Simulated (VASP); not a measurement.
# CsRb2ScCl6 (Fm-3m) in VASP: notebook

The runs below take CsRb2ScCl6 through single point, with r2SCAN.

Everything below comes from runs of VASP 6.6.1. Logs are shortened: lines on timing, memory, paths and dates and some standing lists are left out, and cuts for length are marked.

## 1. The cell of the first run

It takes space group Fm-3m (No. 225, cubic). The conventional cell has a = 11.162 Å, b = 11.162 Å, c = 11.162 Å, α = 90.00°, β = 90.00°, γ = 90.00°. Within 4.1 Å of Cs (site symmetry m-3m) lie 6 Cl at 3.12 Å. Within 5.2 Å of Rb (site symmetry -43m) lie 12 Cl at 3.96 Å and 4 Cs at 4.83 Å and 4 Sc at 4.83 Å. Within 3.2 Å of Sc (site symmetry m-3m) lie 6 Cl at 2.46 Å. Within 3.2 Å of Cl (site symmetry 4mm) lie 1 Sc at 2.46 Å and 1 Cs at 3.12 Å.

## 2. Single point, r2SCAN (34.77 Å³/atom)

POSCAR

```
CsRb2ScCl6
1.0
    0.0000000000      5.5809368984      5.5809368984
    5.5809368984      0.0000000000      5.5809368984
    5.5809368984      5.5809368984      0.0000000000
Cs Rb Sc Cl
1 2 1 6
Direct
    0.5000000000      0.5000000000      0.5000000000
    0.7500000000      0.7500000000      0.7500000000
    0.2500000000      0.2500000000      0.2500000000
    0.0000000000      0.0000000000      0.0000000000
    0.7797721024      0.2202278976      0.2202278976
    0.2202278976      0.2202278976      0.7797721024
    0.2202278976      0.7797721024      0.7797721024
    0.2202278976      0.7797721024      0.2202278976
    0.7797721024      0.2202278976      0.7797721024
    0.7797721024      0.7797721024      0.2202278976
```

INCAR.step1

```
SYSTEM = CsRb2ScCl6
PREC     = Accurate       ! precision mode
ENCUT    = 520            ! plane-wave cutoff, eV
ISMEAR   = 0              ! smearing method
SIGMA    = 0.02           ! smearing width, eV
LREAL    = .False.        ! projectors in reciprocal space
LASPH    = .True.         ! aspherical terms in the spheres
NELM     = 100            ! most SCF steps
NBANDS   = 51             ! bands
GGA      = PE             ! functional
ALGO     = Normal         ! electronic algorithm
EDIFF    = 1E-4           ! SCF threshold, eV
LWAVE    = .True.         ! write WAVECAR
LCHARG   = .False.        ! write CHGCAR
```

INCAR.step2

```
SYSTEM = CsRb2ScCl6
PREC     = Accurate       ! precision mode
ENCUT    = 520            ! plane-wave cutoff, eV
EDIFF    = 1E-7           ! SCF threshold, eV
ISMEAR   = 0              ! smearing method
SIGMA    = 0.02           ! smearing width, eV
LREAL    = .False.        ! projectors in reciprocal space
LASPH    = .True.         ! aspherical terms in the spheres
NELM     = 100            ! most SCF steps
ALGO     = Normal         ! electronic algorithm
ISIF     = 2              ! what is computed and relaxed
LWAVE    = .False.        ! write WAVECAR
LCHARG   = .True.         ! write CHGCAR
METAGGA  = R2SCAN         ! meta-GGA
LMIXTAU  = .True.       
LELF     = .True.         ! ELF
LVHAR    = .True.       
NBANDS   = 51             ! bands
ISTART   = 1
```

KPOINTS

```
regular mesh
0
Gamma
  4 4 4
  0 0 0
```

Potentials or basis: VASP PAW PBE potentials, release 64 (Cs_sv, Rb_sv, Sc_sv, Cl).

Command:

```sh
> cat potpaw_PBE.64/Cs_sv/POTCAR potpaw_PBE.64/Rb_sv/POTCAR potpaw_PBE.64/Sc_sv/POTCAR potpaw_PBE.64/Cl/POTCAR > POTCAR
> cp INCAR.step1 INCAR
> mpirun -np 1 vasp_std > vasp.out
> cp INCAR.step2 INCAR
> mpirun -np 1 vasp_std > vasp.out
```

OUTCAR:

```text
SYSTEM = CsRb2ScCl6
   PREC = Accurate
   ENCUT = 520
   EDIFF = 1E-7
   ISMEAR = 0
   LREAL = .False.
   LASPH = .True.
   NELM = 100
   ISIF = 2
   METAGGA = R2SCAN
   ISTART = 1

 ion  position               nearest neighbor table
   1  0.500  0.500  0.500-
   2  0.750  0.750  0.750-   7 3.96   9 3.96  10 3.96   5 3.96   8 3.96  10 3.96   5 3.96   6 3.96
                             9 3.96   6 3.96   7 3.96   8 3.96   3 5.58   3 5.58   3 5.58   3 5.58
   3  0.250  0.250  0.250-   5 3.96   9 3.96  10 3.96   7 3.96   8 3.96  10 3.96   6 3.96   7 3.96
                             9 3.96   5 3.96   6 3.96   8 3.96   2 5.58   2 5.58   2 5.58   2 5.58
   4  0.000  0.000  0.000-   5 2.46   6 2.46   7 2.46   8 2.46   9 2.46  10 2.46
   5  0.780  0.220  0.220-   4 2.46   2 3.96   3 3.96   2 3.96   3 3.96
   6  0.220  0.220  0.780-   4 2.46   2 3.96   3 3.96   2 3.96   3 3.96
   7  0.220  0.780  0.780-   4 2.46   2 3.96   2 3.96   3 3.96   3 3.96
   8  0.220  0.780  0.220-   4 2.46   2 3.96   3 3.96   2 3.96   3 3.96
   9  0.780  0.220  0.780-   4 2.46   2 3.96   2 3.96   3 3.96   3 3.96
  10  0.780  0.780  0.220-   4 2.46   2 3.96   2 3.96   3 3.96   3 3.96

  LATTYP: Found a face centered cubic cell.
 ALAT       =    11.1618737968

  Lattice vectors:

 A1 = (   0.0000000000,   5.5809368984,   5.5809368984)
 A2 = (   5.5809368984,   0.0000000000,   5.5809368984)
 A3 = (   5.5809368984,   5.5809368984,   0.0000000000)

Analysis of symmetry for initial positions (statically):
=====================================================================
 Subroutine PRICEL returns:
 Original cell was already a primitive cell.

 Routine SETGRP: Setting up the symmetry group for a
 face centered cubic supercell.

 Subroutine GETGRP returns: Found 48 space group operations
 (whereof 48 operations were pure point group operations)
 out of a pool of 48 trial point group operations.

The static configuration has the point symmetry O_h .

Analysis of symmetry for dynamics (positions and initial velocities):
=====================================================================
 Subroutine PRICEL returns:
 Original cell was already a primitive cell.

 Routine SETGRP: Setting up the symmetry group for a
 face centered cubic supercell.

 Subroutine GETGRP returns: Found 48 space group operations
 (whereof 48 operations were pure point group operations)
 out of a pool of 48 trial point group operations.

The dynamic configuration has the point symmetry O_h .

 Subroutine INISYM returns: Found 48 space group operations
 (whereof 48 operations are pure point group operations),
 and found     1 'primitive' translations

----------------------------------------------------------------------------------------

                                     Primitive cell

  volume of cell :     347.6573

  direct lattice vectors                    reciprocal lattice vectors
     0.000000000  5.580936898  5.580936898    -0.089590692  0.089590692  0.089590692
     5.580936898  0.000000000  5.580936898     0.089590692 -0.089590692  0.089590692
     5.580936898  5.580936898  0.000000000     0.089590692  0.089590692 -0.089590692

  length of vectors
     7.892636652  7.892636652  7.892636652     0.155175631  0.155175631  0.155175631

  position of ions in fractional coordinates (direct lattice)
     0.500000000  0.500000000  0.500000000
     0.750000000  0.750000000  0.750000000
     0.250000000  0.250000000  0.250000000
     0.000000000  0.000000000  0.000000000
     0.779772102  0.220227898  0.220227898
     0.220227898  0.220227898  0.779772102
     0.220227898  0.779772102  0.779772102
     0.220227898  0.779772102  0.220227898
     0.779772102  0.220227898  0.779772102
     0.779772102  0.779772102  0.220227898

  ion indices of the primitive-cell ions
   primitive index   ion index
                 1           1
                 2           2
                 3           3
                 4           4
                 5           5
                 6           6
                 7           7
                 8           8
                 9           9
                10          10

----------------------------------------------------------------------------------------

 KPOINTS: regular mesh

Automatic generation of k-mesh.
 Grid dimensions read from file:
 generate k-points for:    4    4    4

 Generating k-lattice:

  Cartesian coordinates                     Fractional coordinates (reciprocal lattice)
    -0.022397673  0.022397673  0.022397673     0.250000000  0.000000000  0.000000000
     0.022397673 -0.022397673  0.022397673     0.000000000  0.250000000  0.000000000
     0.022397673  0.022397673 -0.022397673     0.000000000  0.000000000  0.250000000

  Length of vectors
     0.038793908  0.038793908  0.038793908

  Shift w.r.t. Gamma in fractional coordinates (k-lattice)
     0.000000000  0.000000000  0.000000000

 Subroutine IBZKPT returns following result:
 ===========================================

 Found      8 irreducible k-points:

 Following reciprocal coordinates:
            Coordinates               Weight
  0.000000  0.000000  0.000000      1.000000
  0.250000  0.000000  0.000000      8.000000
  0.500000  0.000000  0.000000      4.000000
  0.250000  0.250000  0.000000      6.000000
  0.500000  0.250000  0.000000     24.000000
 -0.250000  0.250000  0.000000     12.000000
  0.500000  0.500000  0.000000      3.000000
 -0.250000  0.500000  0.250000      6.000000
   k-points           NKPTS =      8   k-points in BZ     NKDIM =      8   number of bands    NBANDS=     51
   number of dos      NEDOS =    301   number of ions     NIONS =     10
   total plane-waves  NPLWV = 216000
   dimension x,y,z NGX =    60 NGY =   60 NGZ =   60
   dimension x,y,z NGXF=   120 NGYF=  120 NGZF=  120
   ions per type =               1   2   1   6
   NGX,Y,Z   is equivalent  to a cutoff of  12.64, 12.64, 12.64 a.u.
   NGXF,Y,Z  is equivalent  to a cutoff of  25.28, 25.28, 25.28 a.u.
 SYSTEM =  CsRb2ScCl6
   PREC   = accura    normal or accurate (medium, high low for compatibility)
   ISTART =      1    job   : 0-new  1-cont  2-samecut
   ICHARG =      0    charge: 1-file 2-atom 10-const
   ISPIN  =      1    spin polarized calculation?
   LNONCOLLINEAR =      F non collinear calculations
   LSORBIT =      F    spin-orbit coupling
   LASPH  =      T    aspherical Exc in radial PAW
   ENCUT  =  520.0 eV  38.22 Ry    6.18 a.u.  14.68 14.68 14.68*2*pi/ulx,y,z
   NELM   =    100;   NELMIN=  2; NELMDL=  0     # of ELM steps
   EDIFF  = 0.1E-06   stopping-criterion for ELM
   LREAL  =      F    real-space projection
   EDIFFG = 0.1E-05   stopping-criterion for IOM
   NSW    =      0    number of steps for IOM
   IBRION =     -1    ionic relax: 0-MD 1-quasi-New 2-CG
   NFREE  =      0    steps in history (QN), initial steepest desc. (CG)
   ISIF   =      2    stress and relaxation
   ISYM   =      2    0-nonsym 1-usesym 2-fastsym
   POTIM  = 0.5000    time-step for ionic-motion
   TEBEG  =    0.0;   TEEND  =   0.0 temperature during run
   PSTRESS=    0.0 pullay stress
   NELECT =      80.0000    total number of electrons
   NUPDOWN=      -1.0000    fix difference up-down
   EMIN   =  10.00;   EMAX   =-10.00  energy-range for DOS
   EFERMI =   0.00;   METHOD = LEGACY
   ISMEAR =     0;   SIGMA  =   0.02  broadening in eV -4-tet -1-fermi 0-gaus
   EFERMI_NEDOS =   21; number of points for ismear=-14 and -15
   IALGO  =     38    algorithm
   IMIX   =      4    mixing-type and parameters
     AMIX     =   0.40;   BMIX     =  1.00
     AMIX_MAG =   1.60;   BMIX_MAG =  1.00
  volume/ion in A,a.u.               =      34.77       234.61
  Fermi-wavevector in a.u.,A,eV,Ry     =   1.003200  1.895774 13.693055  1.006411
  Thomas-Fermi vector in A             =   2.135737
   LORBIT       =      0    0 simple, 1 ext, 2 COOP (PROOUT), +10 PAW based schemes
   METAGGA = R2SCAN    functional components
   LHFCALC =     F    Hartree Fock is set to
   AEXX    =    0.0000 exact exchange contribution
   IVDW    =     0    specifies the selected vdW correction
   LEPSILON=     F    determine dielectric tensor
   LRPA    =     F    only Hartree local field effects (RPA)
 non-spin polarized calculation
 Gauss-broadening in eV      SIGMA  =   0.02
  energy-cutoff  :      520.00
  volume of cell :      347.66
 maximum number of plane-waves:      9405
 NGX is ok and might be reduce to    60
   NGX = 29   NGY = 29   NGZ = 29

 number of electron      79.9999998 magnetization

 Free energy of the ion-electron system (eV)
  ---------------------------------------------------
  ext. energy  EPLUGINS =         0.00000000
  ---------------------------------------------------
  free energy    TOTEN  =      -123.23669244 eV

  energy without entropy =     -123.23669244  energy(sigma->0) =     -123.23669244

 E-fermi :  -1.4289     XC(G=0):  -7.7942

 val. band max:       -1.5968129039   @ k =   0.0000   0.0000   0.0000
 cond. band min:       3.1504626759   @ k =   0.5000   0.5000   0.0000
 fundamental gap:      4.7472755798
 Fermi energy:        -1.4289104056

 k-point     1 :       0.0000    0.0000    0.0000
  band No.  band energies     occupation
      1     -51.2340      2.00000
      2     -28.8943      2.00000
      3     -28.8943      2.00000
      4     -28.8943      2.00000
      5     -27.4004      2.00000
      6     -27.3995      2.00000
[... 43 lines left out ...]
     50       6.4374      0.00000
     51       6.4463      0.00000

 k-point     2 :       0.2500    0.0000    0.0000
  band No.  band energies     occupation
      1     -51.2340      2.00000
      2     -28.8943      2.00000
      3     -28.8943      2.00000
      4     -28.8943      2.00000
      5     -27.4002      2.00000
      6     -27.3996      2.00000
[... 316 lines left out ...]
 k-point     8 :      -0.2500    0.5000    0.2500
  band No.  band energies     occupation
      1     -51.2339      2.00000
      2     -28.8943      2.00000
      3     -28.8943      2.00000
      4     -28.8942      2.00000
      5     -27.3999      2.00000
      6     -27.3999      2.00000
[... 43 lines left out ...]
     50       6.5909      0.00000
     51       6.6368      0.00000

------------------------ aborting loop because EDIFF is reached ----------------------------------------

  FORCE on cell =-STRESS in cart. coord.  units (eV):
  Direction    XX          YY          ZZ          XY          YZ          ZX
  --------------------------------------------------------------------------------------
  -------------------------------------------------------------------------------------
  Total        2.8458491      2.8458491      2.8458491     -0.0000000      0.0000000      0.0000000
  in kB       13.1150852     13.1150852     13.1150852     -0.0000000      0.0000000      0.0000000
  external PRESSURE =      13.1150852 kB  Pullay stress =       0.0000000 kB

 VOLUME and BASIS-vectors are now :
 -----------------------------------------------------------------------------
  energy-cutoff  :      520.00
  volume of cell :      347.66
      direct lattice vectors                 reciprocal lattice vectors
     0.000000000  5.580936898  5.580936898    -0.089590692  0.089590692  0.089590692
     5.580936898  0.000000000  5.580936898     0.089590692 -0.089590692  0.089590692
     5.580936898  5.580936898  0.000000000     0.089590692  0.089590692 -0.089590692

 POSITION                                       TOTAL-FORCE (eV/Angst)
 -----------------------------------------------------------------------------------
      5.58094      5.58094      5.58094         0.000000      0.000000     -0.000000
      8.37141      8.37141      8.37141         0.000000     -0.000000     -0.000000
      2.79047      2.79047      2.79047         0.000000      0.000000     -0.000000
      0.00000      0.00000      0.00000         0.000000      0.000000     -0.000000
      2.45816      5.58094      5.58094         0.022869      0.000000     -0.000000
      5.58094      5.58094      2.45816         0.000000      0.000000      0.022869
      8.70372      5.58094      5.58094        -0.022869      0.000000     -0.000000
      5.58094      2.45816      5.58094         0.000000      0.022869     -0.000000
      5.58094      8.70372      5.58094         0.000000     -0.022869     -0.000000
      5.58094      5.58094      8.70372         0.000000      0.000000     -0.022869
 -----------------------------------------------------------------------------------
    total drift:                                0.000000      0.000000      0.000000

  FREE ENERGIE OF THE ION-ELECTRON SYSTEM (eV)
  ---------------------------------------------------
  free  energy   TOTEN  =      -123.2366924357 eV

  energy  without entropy=     -123.2366924357  energy(sigma->0) =     -123.23669244
```

Wall time 12 min (1 thread of Oxide Virtual Turin-like, shared host); peak memory 0.58 GiB.

What came out:

| Quantity | Value |
| --- | --- |
| Free energy | -123.2367 eV |
| Pressure | 1.3 GPa |
| Largest force | 0.023 eV/Å |
| Band gap on the k mesh | 4.75 eV (least direct gap 4.76 eV) |

Forces on the atoms (eV/Å):
```
Cs   0.000  0.000  0.000
Rb   0.000  0.000  0.000
Rb   0.000  0.000  0.000
Sc   0.000  0.000  0.000
Cl   0.023  0.000  0.000
Cl   0.000  0.000  0.023
Cl  -0.023  0.000  0.000
Cl   0.000  0.023  0.000
Cl   0.000 -0.023  0.000
Cl   0.000  0.000 -0.023
```

Caveat: the PAW data sets were made with another functional, which shifts forces and pressure a little; spin-orbit coupling is left out, which moves the levels of the heavy elements. A k mesh can miss the band edges.

[end of part 1 of 2]
